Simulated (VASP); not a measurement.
# Os4O in VASP: single point with PBEsol

Aim: the single point of Os4O with PBEsol.

All numbers are computed with VASP 6.6.1; they aren't measurements. Logs are shortened: lines on timing, memory, paths and dates and some standing lists are left out, and cuts for length are marked.

## 1. The cell of the first run

The cell holds a slab with vacuum, 5 atoms: a = 2.701 Å, b = 2.701 Å, c = 24.730 Å, α = 90.00°, β = 90.00°, γ = 90.00°.

## 2. Single point, PBEsol

File INCAR:

```
SYSTEM = Os4O
PREC = Accurate ; ENCUT = 520
EDIFF = 1E-6 ; ISMEAR = 0
SIGMA = 0.1 ; LREAL = .False.
LASPH = .True. ; NELM = 80
ALGO = Normal ; ISIF = 2
LWAVE = .False. ; LCHARG = .False.
LDIPOL = .True. ; IDIPOL = 3
DIPOL = 0.5 0.5 0.494 ; GGA = PS
NBANDS = 27
```

File KPOINTS:

```
Automatic mesh
0
Gamma
  11 11 1
  0 0 0
```

File POSCAR:

```
Os4O
1.0
    2.7013757170      0.0000000000      0.0000000000
    0.0000000000      2.7013757170      0.0000000000
    0.0000000000      0.0000000000     24.7304832641
Os O
4 1
Direct
    0.5000000000      0.5000000000      0.3437053740
    0.0000000000      0.0000000000      0.4209445071
    0.5000000000      0.5000000000      0.4997588312
    0.0000000000      0.0000000000      0.5752746781
    0.0000000000      0.5000000000      0.6305208836
```

Potentials or basis: VASP PAW PBE potentials, release 64 (Os, O).

Run with:

```console
$ cat potpaw_PBE.64/Os/POTCAR potpaw_PBE.64/O/POTCAR > POTCAR
$ mpirun -np 1 vasp_std > vasp.out
```

OUTCAR:

```text
SYSTEM = Os4O
   PREC = Accurate
   ENCUT = 520
   EDIFF = 1E-6
   ISMEAR = 0
   LREAL = .False.
   LASPH = .True.
   NELM = 80
   ISIF = 2
   GGA = PS

 ion  position               nearest neighbor table
   1  0.500  0.500  0.344-   2 2.70   2 2.70   2 2.70   2 2.70
   2  0.000  0.000  0.421-   1 2.70   1 2.70   1 2.70   1 2.70   3 2.73   3 2.73   3 2.73   3 2.73

   3  0.500  0.500  0.500-   4 2.67   4 2.67   4 2.67   4 2.67   2 2.73   2 2.73   2 2.73   2 2.73

   4  0.000  0.000  0.575-   5 1.92   5 1.92   3 2.67   3 2.67   3 2.67   3 2.67
   5  0.000  0.500  0.631-   4 1.92   4 1.92

  LATTYP: Found a simple tetragonal cell.
 ALAT       =     2.7013757170
 C/A-ratio  =     9.1547736616

  Lattice vectors:

 A1 = (   2.7013757170,   0.0000000000,   0.0000000000)
 A2 = (   0.0000000000,   2.7013757170,   0.0000000000)
 A3 = (   0.0000000000,   0.0000000000,  24.7304832641)

Analysis of symmetry for initial positions (statically):
=====================================================================
 Subroutine PRICEL returns:
 Original cell was already a primitive cell.

 Routine SETGRP: Setting up the symmetry group for a
 simple tetragonal supercell.

 Subroutine GETGRP returns: Found  4 space group operations
 (whereof  4 operations were pure point group operations)
 out of a pool of 16 trial point group operations.

The static configuration has the point symmetry C_2v.

Analysis of symmetry for dynamics (positions and initial velocities):
=====================================================================
 Subroutine PRICEL returns:
 Original cell was already a primitive cell.

 Routine SETGRP: Setting up the symmetry group for a
 simple tetragonal supercell.

 Subroutine GETGRP returns: Found  4 space group operations
 (whereof  4 operations were pure point group operations)
 out of a pool of 16 trial point group operations.

The dynamic configuration has the point symmetry C_2v.

 Subroutine INISYM returns: Found  4 space group operations
 (whereof  4 operations are pure point group operations),
 and found     1 'primitive' translations

----------------------------------------------------------------------------------------

                                     Primitive cell

  volume of cell :     180.4690

  direct lattice vectors                    reciprocal lattice vectors
     2.701375717  0.000000000  0.000000000     0.370181754  0.000000000  0.000000000
     0.000000000  2.701375717  0.000000000     0.000000000  0.370181754  0.000000000
     0.000000000  0.000000000 24.730483264     0.000000000  0.000000000  0.040435926

  length of vectors
     2.701375717  2.701375717 24.730483264     0.370181754  0.370181754  0.040435926

  position of ions in fractional coordinates (direct lattice)
     0.500000000  0.500000000  0.343705374
     0.000000000  0.000000000  0.420944507
     0.500000000  0.500000000  0.499758831
     0.000000000  0.000000000  0.575274678
     0.000000000  0.500000000  0.630520884

  ion indices of the primitive-cell ions
   primitive index   ion index
                 1           1
                 2           2
                 3           3
                 4           4
                 5           5

----------------------------------------------------------------------------------------

 KPOINTS: Automatic mesh

Automatic generation of k-mesh.
 Grid dimensions read from file:
 generate k-points for:   11   11    1

 Generating k-lattice:

  Cartesian coordinates                     Fractional coordinates (reciprocal lattice)
     0.033652887  0.000000000  0.000000000     0.090909091  0.000000000  0.000000000
     0.000000000  0.033652887  0.000000000     0.000000000  0.090909091  0.000000000
     0.000000000  0.000000000  0.040435926     0.000000000  0.000000000  1.000000000

  Length of vectors
     0.033652887  0.033652887  0.040435926

  Shift w.r.t. Gamma in fractional coordinates (k-lattice)
     0.000000000  0.000000000  0.000000000

 Subroutine IBZKPT returns following result:
 ===========================================

 Found     36 irreducible k-points:

 Following reciprocal coordinates:
            Coordinates               Weight
  0.000000  0.000000  0.000000      1.000000
  0.090909  0.000000  0.000000      2.000000
  0.000000  0.090909  0.000000      2.000000
  0.181818  0.000000  0.000000      2.000000
  0.000000  0.181818  0.000000      2.000000
  0.272727  0.000000  0.000000      2.000000
[... 16 lines left out ...]
 -0.181818  0.272727  0.000000      4.000000
  0.363636  0.181818  0.000000      4.000000
 [... further k-points ...]
   k-points           NKPTS =     36   k-points in BZ     NKDIM =     36   number of bands    NBANDS=     27
   number of dos      NEDOS =    301   number of ions     NIONS =      5
   total plane-waves  NPLWV =  76800
   dimension x,y,z NGX =    20 NGY =   20 NGZ =  192
   dimension x,y,z NGXF=    40 NGYF=   40 NGZF=  384
   ions per type =               4   1
   NGX,Y,Z   is equivalent  to a cutoff of  12.31, 12.31, 12.91 a.u.
   NGXF,Y,Z  is equivalent  to a cutoff of  24.62, 24.62, 25.81 a.u.
 SYSTEM =  Os4O
   PREC   = accura    normal or accurate (medium, high low for compatibility)
   ISTART =      0    job   : 0-new  1-cont  2-samecut
   ICHARG =      2    charge: 1-file 2-atom 10-const
   ISPIN  =      1    spin polarized calculation?
   LNONCOLLINEAR =      F non collinear calculations
   LSORBIT =      F    spin-orbit coupling
   LASPH  =      T    aspherical Exc in radial PAW
   ENCUT  =  520.0 eV  38.22 Ry    6.18 a.u.   5.02  5.02 45.98*2*pi/ulx,y,z
   NELM   =     80;   NELMIN=  2; NELMDL= -5     # of ELM steps
   EDIFF  = 0.1E-05   stopping-criterion for ELM
   LREAL  =      F    real-space projection
   EDIFFG = 0.1E-04   stopping-criterion for IOM
   NSW    =      0    number of steps for IOM
   IBRION =     -1    ionic relax: 0-MD 1-quasi-New 2-CG
   NFREE  =      0    steps in history (QN), initial steepest desc. (CG)
   ISIF   =      2    stress and relaxation
   ISYM   =      2    0-nonsym 1-usesym 2-fastsym
   POTIM  = 0.5000    time-step for ionic-motion
   TEBEG  =    0.0;   TEEND  =   0.0 temperature during run
   PSTRESS=    0.0 pullay stress
   NELECT =      38.0000    total number of electrons
   NUPDOWN=      -1.0000    fix difference up-down
   EMIN   =  10.00;   EMAX   =-10.00  energy-range for DOS
   EFERMI =   0.00;   METHOD = LEGACY
   ISMEAR =     0;   SIGMA  =   0.10  broadening in eV -4-tet -1-fermi 0-gaus
   EFERMI_NEDOS =   21; number of points for ismear=-14 and -15
   IALGO  =     38    algorithm
   IMIX   =      4    mixing-type and parameters
     AMIX     =   0.40;   BMIX     =  1.00
     AMIX_MAG =   1.60;   BMIX_MAG =  1.00
  volume/ion in A,a.u.               =      36.09       243.57
  Fermi-wavevector in a.u.,A,eV,Ry     =   0.973947  1.840492 12.906107  0.948572
  Thomas-Fermi vector in A             =   2.104367
   LORBIT       =      0    0 simple, 1 ext, 2 COOP (PROOUT), +10 PAW based schemes
   GGA     = PS    functional components
   LHFCALC =     F    Hartree Fock is set to
   AEXX    =    0.0000 exact exchange contribution
   IVDW    =     0    specifies the selected vdW correction
   LEPSILON=     F    determine dielectric tensor
   LRPA    =     F    only Hartree local field effects (RPA)
 non-spin polarized calculation
 Gauss-broadening in eV      SIGMA  =   0.10
  energy-cutoff  :      520.00
  volume of cell :      180.47
 maximum number of plane-waves:      4905
   NGX = 11   NGY = 11   NGZ = 91

 dipolmoment           0.000000      0.000000     -0.780744 electrons x Angstroem

 number of electron      37.9999991 magnetization

 dipolmoment           0.000000      0.000000      0.080842 electrons x Angstroem

 Free energy of the ion-electron system (eV)
  ---------------------------------------------------
  ext. energy  EPLUGINS =         0.00000000
  ---------------------------------------------------
  free energy    TOTEN  =       -52.34249457 eV

  energy without entropy =      -52.31073762  energy(sigma->0) =      -52.32661609

 E-fermi :  -1.0708     XC(G=0):  -5.6150

 val. band max:       -1.0750757417   @ k =   0.1818   0.0909   0.0000
 cond. band min:      -1.0668003945   @ k =   0.0909   0.0909   0.0000
 fundamental gap:      0.0082753473
 Fermi energy:        -1.0707761029

 k-point     1 :       0.0000    0.0000    0.0000
  band No.  band energies     occupation
      1     -20.4471      2.00000
      2     -11.2389      2.00000
      3      -9.4169      2.00000
      4      -8.8350      2.00000
      5      -8.1007      2.00000
      6      -7.8743      2.00000
[... 19 lines left out ...]
     26       1.1336      0.00000
     27       1.5447      0.00000

 k-point     2 :       0.0909    0.0000    0.0000
  band No.  band energies     occupation
      1     -20.4035      2.00000
      2     -11.0036      2.00000
      3      -9.2446      2.00000
      4      -8.7132      2.00000
      5      -7.8725      2.00000
      6      -7.6648      2.00000
[... 19 lines left out ...]
     26       1.0739      0.00000
     27       2.3032      0.00000

 k-point     3 :       0.0000    0.0909    0.0000
  band No.  band energies     occupation
      1     -20.4019      2.00000
      2     -11.0222      2.00000
      3      -9.2280      2.00000
      4      -8.5926      2.00000
      5      -7.9636      2.00000
      6      -7.6954      2.00000
[... 19 lines left out ...]
     26       1.4332      0.00000
     27       1.5477      0.00000

 k-point     4 :       0.1818    0.0000    0.0000
  band No.  band energies     occupation
      1     -20.2846      2.00000
      2     -10.3623      2.00000
      3      -8.8934      2.00000
      4      -8.4089      2.00000
      5      -7.4292      2.00000
      6      -7.0449      2.00000
[... 19 lines left out ...]
     26       1.2636      0.00000
     27       2.6017      0.00000

 k-point     5 :       0.0000    0.1818    0.0000
  band No.  band energies     occupation
      1     -20.2900      2.00000
      2     -10.4440      2.00000
      3      -8.8369      2.00000
      4      -8.0586      2.00000
      5      -7.5621      2.00000
      6      -7.3674      2.00000
[... 19 lines left out ...]
     26       1.3767      0.00000
     27       2.0292      0.00000

 k-point     6 :       0.2727    0.0000    0.0000
  band No.  band energies     occupation
      1     -20.1235      2.00000
      2      -9.5147      2.00000
      3      -8.6394      2.00000
      4      -8.1089      2.00000
      5      -7.1185      2.00000
      6      -6.5148      2.00000
[... 444 lines left out ...]
      1     -20.1369      2.00000
      2      -9.5903      2.00000
      3      -8.1127      2.00000
      4      -7.6620      2.00000
      5      -6.9472      2.00000
      6      -6.7710      2.00000
[... 19 lines left out ...]
     26       2.0233      0.00000
     27       2.8910      0.00000

 k-point    22 :       0.2727    0.1818    0.0000
  band No.  band energies     occupation
      1     -19.9846      2.00000
      2      -8.7885      2.00000
      3      -7.8104      2.00000
      4      -7.4099      2.00000
      5      -6.9625      2.00000
      6      -6.5477      2.00000
[... 19 lines left out ...]
     26       2.5171      0.00000
     27       3.2451      0.00000

 k-point    23 :      -0.1818    0.2727    0.0000
  band No.  band energies     occupation
      1     -20.0193      2.00000
      2      -8.9972      2.00000
      3      -7.8652      2.00000
      4      -7.2015      2.00000
      5      -6.4837      2.00000
      6      -6.4108      2.00000
[... 19 lines left out ...]
     26       2.3745      0.00000
     27       3.6360      0.00000

 k-point    24 :       0.3636    0.1818    0.0000
  band No.  band energies     occupation
      1     -19.8386      2.00000
      2      -8.1032      2.00000
      3      -7.8505      2.00000
      4      -7.3191      2.00000
      5      -7.1899      2.00000
      6      -6.9483      2.00000
[... 19 lines left out ...]
     26       2.7752      0.00000
     27       3.7088      0.00000

 [... further k-points ...]

------------------------ aborting loop because EDIFF is reached ----------------------------------------

 vacuum level on the upper side and lower side of the slab       (xc-potential included)         0.671        -1.297

  FORCE on cell =-STRESS in cart. coord.  units (eV):
  Direction    XX          YY          ZZ          XY          YZ          ZX
  --------------------------------------------------------------------------------------
  -------------------------------------------------------------------------------------
  Total       -1.4767074     -3.6494794     -2.2125085      0.0000000      0.0000000      0.0000000
  in kB      -13.1099930    -32.3995453    -19.6423273      0.0000000      0.0000000      0.0000000
  external PRESSURE =     -21.7172885 kB  Pullay stress =       0.0000000 kB

 VOLUME and BASIS-vectors are now :
 -----------------------------------------------------------------------------
  energy-cutoff  :      520.00
  volume of cell :      180.47
      direct lattice vectors                 reciprocal lattice vectors
     2.701375717  0.000000000  0.000000000     0.370181754  0.000000000  0.000000000
     0.000000000  2.701375717  0.000000000     0.000000000  0.370181754  0.000000000
     0.000000000  0.000000000 24.730483264     0.000000000  0.000000000  0.040435926

 POSITION                                       TOTAL-FORCE (eV/Angst)
 -----------------------------------------------------------------------------------
      1.35069      1.35069      8.50000         0.000000      0.000000      1.481385
      0.00000      0.00000     10.41016         0.000000      0.000000     -1.501137
      1.35069      1.35069     12.35928         0.000000      0.000000     -0.018508
      0.00000      0.00000     14.22682         0.000000      0.000000     -0.380544
      0.00000      1.35069     15.59309         0.000000      0.000000      0.418803
 -----------------------------------------------------------------------------------
    total drift:                               -0.000000     -0.000000     -0.000036

  FREE ENERGIE OF THE ION-ELECTRON SYSTEM (eV)
  ---------------------------------------------------
  free  energy   TOTEN  =       -52.3424945710 eV

  energy  without entropy=      -52.3107376160  energy(sigma->0) =      -52.32661609

 vacuum level on the upper side and lower side of the slab         6.014         3.938
```

Run time: 2.9 min. Hardware: 1 thread of AMD EPYC 9R45 (Zen 5), shared host; peak memory 0.32 GiB.

What came out:

```yaml
Free_energy: -52.3425 eV
Largest_force: 1.501 eV/Å
Band_gap_on_the_k_mesh: zero (bands 19 and 20 overlap by 2.28 eV)
```

Forces in eV/Å, atoms in the order of the input:
```
Os   0.000  0.000  1.481
Os   0.000  0.000 -1.501
Os   0.000  0.000 -0.019
Os   0.000  0.000 -0.381
O    0.000  0.000  0.419
```

Caveat: the PAW data sets were made with another functional, which shifts forces and pressure a little; spin-orbit coupling is left out, which moves the levels of the heavy elements.
